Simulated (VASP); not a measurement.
# SnAs (so) (Fm-3m) in VASP: a series of runs

One crystal, SnAs (so), is run at these levels: PBEsol; tasks: single point.

Program: VASP 6.6.1. These are calculated values, not measurements. Logs are shortened: lines on timing, memory, paths and dates and some standing lists are left out, and cuts for length are marked.

### Step 1. Starting point

Symmetry: Fm-3m, No. 225, cubic system. Conventional cell: a = 5.712 Å, b = 5.712 Å, c = 5.712 Å, α = 90.00°, β = 90.00°, γ = 90.00°. Sn (site symmetry m-3m) is surrounded by 6 As at 2.86 Å. As (site symmetry m-3m) has 6 Sn at 2.86 Å as nearest neighbours.

### Step 2. Single point, PBEsol, non-collinear spin, zero start, spin-orbit coupling

INCAR reads:

```
PREC = Accurate
ENCUT = 520
EDIFF = 1E-6
ISMEAR = 0
SIGMA = 0.1
LREAL = False
LASPH = True
NELM = 150
ALGO = Normal
ISIF = 2
LWAVE = False
LCHARG = False
MAGMOM = 0 0 0 0 0 0
LORBIT = 11
LSORBIT = True
GGA_COMPAT = False
LORBMOM = True
GGA = PS
NBANDS = 31
```

KPOINTS reads:

```
regular mesh
0
Gamma
  12 12 12
```

POSCAR reads:

```
SnAs
1.0
    0.0000000000      2.8560611509      2.8560611509
    2.8560611509      0.0000000000      2.8560611509
    2.8560611509      2.8560611509      0.0000000000
Sn As
1 1
Direct
    0.0000000000      0.0000000000      0.0000000000
    0.5000000000      0.5000000000      0.5000000000
```

Potentials or basis: VASP PAW PBE potentials, release 64 (Sn_d, As).

Started as:

```bash
> cat potpaw_PBE.64/Sn_d/POTCAR potpaw_PBE.64/As/POTCAR > POTCAR
> mpirun -np 1 vasp_ncl > vasp.out
```

OUTCAR:

```text
PREC = Accurate
   ENCUT = 520
   EDIFF = 1E-6
   ISMEAR = 0
   LREAL = False
   LASPH = True
   NELM = 150
   ISIF = 2
   LORBIT = 11
   LSORBIT = True
   GGA = PS

 ion  position               nearest neighbor table
   1  0.000  0.000  0.000-   2 2.86   2 2.86   2 2.86   2 2.86   2 2.86   2 2.86
   2  0.500  0.500  0.500-   1 2.86   1 2.86   1 2.86   1 2.86   1 2.86   1 2.86

  LATTYP: Found a face centered cubic cell.
 ALAT       =     5.7121223018

  Lattice vectors:

 A1 = (   0.0000000000,   2.8560611509,   2.8560611509)
 A2 = (   2.8560611509,   0.0000000000,   2.8560611509)
 A3 = (   2.8560611509,   2.8560611509,   0.0000000000)

Analysis of symmetry for initial positions (statically):
=====================================================================
 Subroutine PRICEL returns:
 Original cell was already a primitive cell.

 Routine SETGRP: Setting up the symmetry group for a
 face centered cubic supercell.

 Subroutine GETGRP returns: Found 48 space group operations
 (whereof 48 operations were pure point group operations)
 out of a pool of 48 trial point group operations.

The static configuration has the point symmetry O_h .

Analysis of symmetry for dynamics (positions and initial velocities):
=====================================================================
 Subroutine PRICEL returns:
 Original cell was already a primitive cell.

 Routine SETGRP: Setting up the symmetry group for a
 face centered cubic supercell.

 Subroutine GETGRP returns: Found 48 space group operations
 (whereof 48 operations were pure point group operations)
 out of a pool of 48 trial point group operations.

The dynamic configuration has the point symmetry O_h .

Analysis of structural, dynamic, and magnetic symmetry:
=====================================================================
 Subroutine PRICEL returns:
 Original cell was already a primitive cell.

 Routine SETGRP: Setting up the symmetry group for a
 face centered cubic supercell.

 Subroutine GETGRP returns: Found 48 space group operations
 (whereof 48 operations were pure point group operations)
 out of a pool of 48 trial point group operations.

The overall configuration has the point symmetry O_h .

 Subroutine INISYM returns: Found 48 space group operations
 (whereof 48 operations are pure point group operations),
 and found     1 'primitive' translations

----------------------------------------------------------------------------------------

                                     Primitive cell

  volume of cell :      46.5943

[... 989 lines left out ...]
    total drift:                               -0.000000      0.000000      0.000000

  FREE ENERGIE OF THE ION-ELECTRON SYSTEM (eV)
  ---------------------------------------------------
  free  energy   TOTEN  =        -9.6129095019 eV

  energy  without entropy=       -9.6109516728  energy(sigma->0) =       -9.61193059

 orbital moment (x)

 # of ion     p       d       tot
 ----------------------------------------
  1         0.000  -0.000   0.000
  2         0.000   0.000   0.000
 ----------------------------------------
            0.000  -0.000   0.000

 orbital moment (y)

 # of ion     p       d       tot
 ----------------------------------------
  1         0.000   0.000   0.000
  2         0.000   0.000   0.000
 ----------------------------------------
            0.000   0.000   0.000

 orbital moment (z)

 # of ion     p       d       tot
 ----------------------------------------
  1         0.000   0.000   0.000
  2         0.000  -0.000  -0.000
 ----------------------------------------
            0.000   0.000   0.000

 Spin-Orbit-Coupling matrix elements

 Ion:    1  E_soc:     -0.0964707
 l=   1
     0.0000000    -0.0099327    -0.0099327
    -0.0099327     0.0000000    -0.0099327
    -0.0099327    -0.0099327     0.0000000
 l=   2
     0.0000000    -0.0012463     0.0000000    -0.0012463    -0.0048995
    -0.0012463     0.0000000    -0.0036746    -0.0012463    -0.0012249
     0.0000000    -0.0036746     0.0000000    -0.0036746     0.0000000
    -0.0012463    -0.0012463    -0.0036746     0.0000000    -0.0012249
    -0.0048995    -0.0012249     0.0000000    -0.0012249     0.0000000
 l=   3
     0.0000000     0.0000000     0.0000000     0.0000000     0.0000000     0.0000000     0.0000000
     0.0000000     0.0000000     0.0000000     0.0000000     0.0000000     0.0000000     0.0000000
     0.0000000     0.0000000     0.0000000     0.0000000     0.0000000     0.0000000     0.0000000
     0.0000000     0.0000000     0.0000000     0.0000000     0.0000000     0.0000000     0.0000000
     0.0000000     0.0000000     0.0000000     0.0000000     0.0000000     0.0000000     0.0000000
     0.0000000     0.0000000     0.0000000     0.0000000     0.0000000     0.0000000     0.0000000
     0.0000000     0.0000000     0.0000000     0.0000000     0.0000000     0.0000000     0.0000000

 Ion:    2  E_soc:     -0.0274499
 l=   1
     0.0000000    -0.0045799    -0.0045799
    -0.0045799     0.0000000    -0.0045799
    -0.0045799    -0.0045799     0.0000000
 l=   2
     0.0000000    -0.0000014     0.0000000    -0.0000014     0.0000063
    -0.0000014     0.0000000     0.0000047    -0.0000014     0.0000016
     0.0000000     0.0000047     0.0000000     0.0000047     0.0000000
    -0.0000014    -0.0000014     0.0000047     0.0000000     0.0000016
     0.0000063     0.0000016     0.0000000     0.0000016     0.0000000
 l=   3
     0.0000000     0.0000000     0.0000000     0.0000000     0.0000000     0.0000000     0.0000000
     0.0000000     0.0000000     0.0000000     0.0000000     0.0000000     0.0000000     0.0000000
     0.0000000     0.0000000     0.0000000     0.0000000     0.0000000     0.0000000     0.0000000
     0.0000000     0.0000000     0.0000000     0.0000000     0.0000000     0.0000000     0.0000000
     0.0000000     0.0000000     0.0000000     0.0000000     0.0000000     0.0000000     0.0000000
     0.0000000     0.0000000     0.0000000     0.0000000     0.0000000     0.0000000     0.0000000
     0.0000000     0.0000000     0.0000000     0.0000000     0.0000000     0.0000000     0.0000000

 total charge

# of ion       s       p       d       tot
------------------------------------------
    1        1.224   0.951  10.017  12.192
    2        1.268   1.442   0.034   2.744
--------------------------------------------------
tot          2.492   2.393  10.051  14.936

 magnetization (x)

# of ion       s       p       d       tot
------------------------------------------
    1        0.000   0.000   0.000   0.000
    2        0.000  -0.000   0.000  -0.000
--------------------------------------------------
tot          0.000   0.000   0.000   0.000

 magnetization (y)

# of ion       s       p       d       tot
------------------------------------------
    1        0.000   0.000   0.000   0.000
    2        0.000   0.000  -0.000  -0.000
--------------------------------------------------
tot          0.000   0.000  -0.000   0.000

 magnetization (z)

# of ion       s       p       d       tot
------------------------------------------
    1        0.000   0.000  -0.000   0.000
    2        0.000   0.000   0.000   0.000
--------------------------------------------------
tot          0.000   0.000   0.000   0.000
```

OSZICAR:

```text
N       E                     dE             d eps       ncg     rms          rms(c)
DAV:   1     0.169513614557E+03    0.16951E+03   -0.87509E+03  4785   0.161E+03
DAV:   2     0.130413326441E+02   -0.15647E+03   -0.15022E+03  4513   0.463E+02
DAV:   3    -0.879338503017E+01   -0.21835E+02   -0.21397E+02  5380   0.137E+02
DAV:   4    -0.969668489498E+01   -0.90330E+00   -0.90126E+00  5195   0.293E+01
DAV:   5    -0.972304327283E+01   -0.26358E-01   -0.26357E-01  6354   0.517E+00    0.281E+00
DAV:   6    -0.962213505442E+01    0.10091E+00   -0.16015E-01  6341   0.475E+00    0.165E+00
DAV:   7    -0.961401386029E+01    0.81212E-02   -0.52364E-02  5962   0.173E+00    0.677E-01
DAV:   8    -0.961311762936E+01    0.89623E-03   -0.29444E-03  5557   0.517E-01    0.385E-01
DAV:   9    -0.961292265990E+01    0.19497E-03   -0.77447E-04  5753   0.281E-01    0.491E-02
DAV:  10    -0.961290938135E+01    0.13279E-04   -0.15974E-04  6025   0.164E-01    0.279E-02
DAV:  11    -0.961290904848E+01    0.33286E-06   -0.20275E-05  5514   0.472E-02    0.342E-03
DAV:  12    -0.961290950188E+01   -0.45339E-06   -0.17724E-06  4816   0.111E-02
   1 F= -.96129095E+01 E0= -.96119306E+01  d E =-.195783E-02  mag=    -0.0000    -0.0000    -0.0000
```

stdout:

```text
POSCAR found type information on POSCAR SnAs
 POSCAR found :  2 types and       2 ions
 scaLAPACK will be used
 -----------------------------------------------------------------------------
|                                                                             |
|                                                                             |
|     You enforced a specific xc type in the INCAR file but a different       |
|     I HOPE YOU KNOW WHAT YOU ARE DOING!                                     |
|                                                                             |
 -----------------------------------------------------------------------------

 LDA part: xc-table for (Slater+PW92), standard interpolation
 POSCAR, INCAR and KPOINTS ok, starting setup
 FFT: planning ... GRIDC
 FFT: planning ... GRID_SOFT
 FFT: planning ... GRID
 WAVECAR not read
 entering main loop
```

Wall time 93 s (1 thread of Intel Xeon 6975P-C (Granite Rapids), shared host); peak memory 0.37 GiB.

What came out:

| Quantity | Value |
| --- | --- |
| Free energy | -9.6129 eV |
| Pressure | 0.1 GPa |
| Net moment | 0.00 μB per cell |
| Valence electrons inside the program's atomic spheres | Sn 12.19; As 2.74 |

Moments on the atoms (μB; x, y, z):
```
Sn  0.00 0.00 0.00
As  0.00 0.00 0.00
```

Caveat: the PAW data sets were made with another functional, which shifts forces and pressure a little.

### Step 3. Single point, PBEsol, non-collinear spin, zero start, spin-orbit coupling

INCAR reads:

```
SYSTEM = SnAs
PREC = Accurate
ENCUT = 520
EDIFF = 1E-7
ISMEAR = 0
SIGMA = 0.1
LREAL = .FALSE.
LASPH = .TRUE.
NELM = 150
ALGO = Normal
ISIF = 2
LWAVE = .FALSE.
LCHARG = .FALSE.
LNONCOLLINEAR = .TRUE.
MAGMOM = 0 0 0 0 0 0
LORBIT = 11
LSORBIT = .TRUE.
GGA_COMPAT = .FALSE.
LORBMOM = .TRUE.
GGA = PS
NBANDS = 31
```

KPOINTS reads:

```
Automatic mesh
0
G
  12 12 12
  0 0 0
```

POSCAR is that of step 2.

Potentials or basis: VASP PAW PBE potentials, release 64 (Sn_d, As).

Started as:

```bash
> cat potpaw_PBE.64/Sn_d/POTCAR potpaw_PBE.64/As/POTCAR > POTCAR
> mpirun -np 1 vasp_ncl > vasp.out
```

It took 2.6 min on 1 thread of Intel Xeon 6975P-C (Granite Rapids), shared host; peak memory 0.37 GiB.

The run converged. Its results:

| Quantity | Value |
| --- | --- |
| Free energy | -9.6129 eV |
| Pressure | 0.1 GPa |
| Net moment | 0.00 μB per cell |
| Valence electrons inside the program's atomic spheres | Sn 12.19; As 2.74 |

Moments on the atoms (μB; x, y, z):
```
Sn  0.00 0.00 0.00
As  0.00 0.00 0.00
```

Caveat: the PAW data sets were made with another functional, which shifts forces and pressure a little.
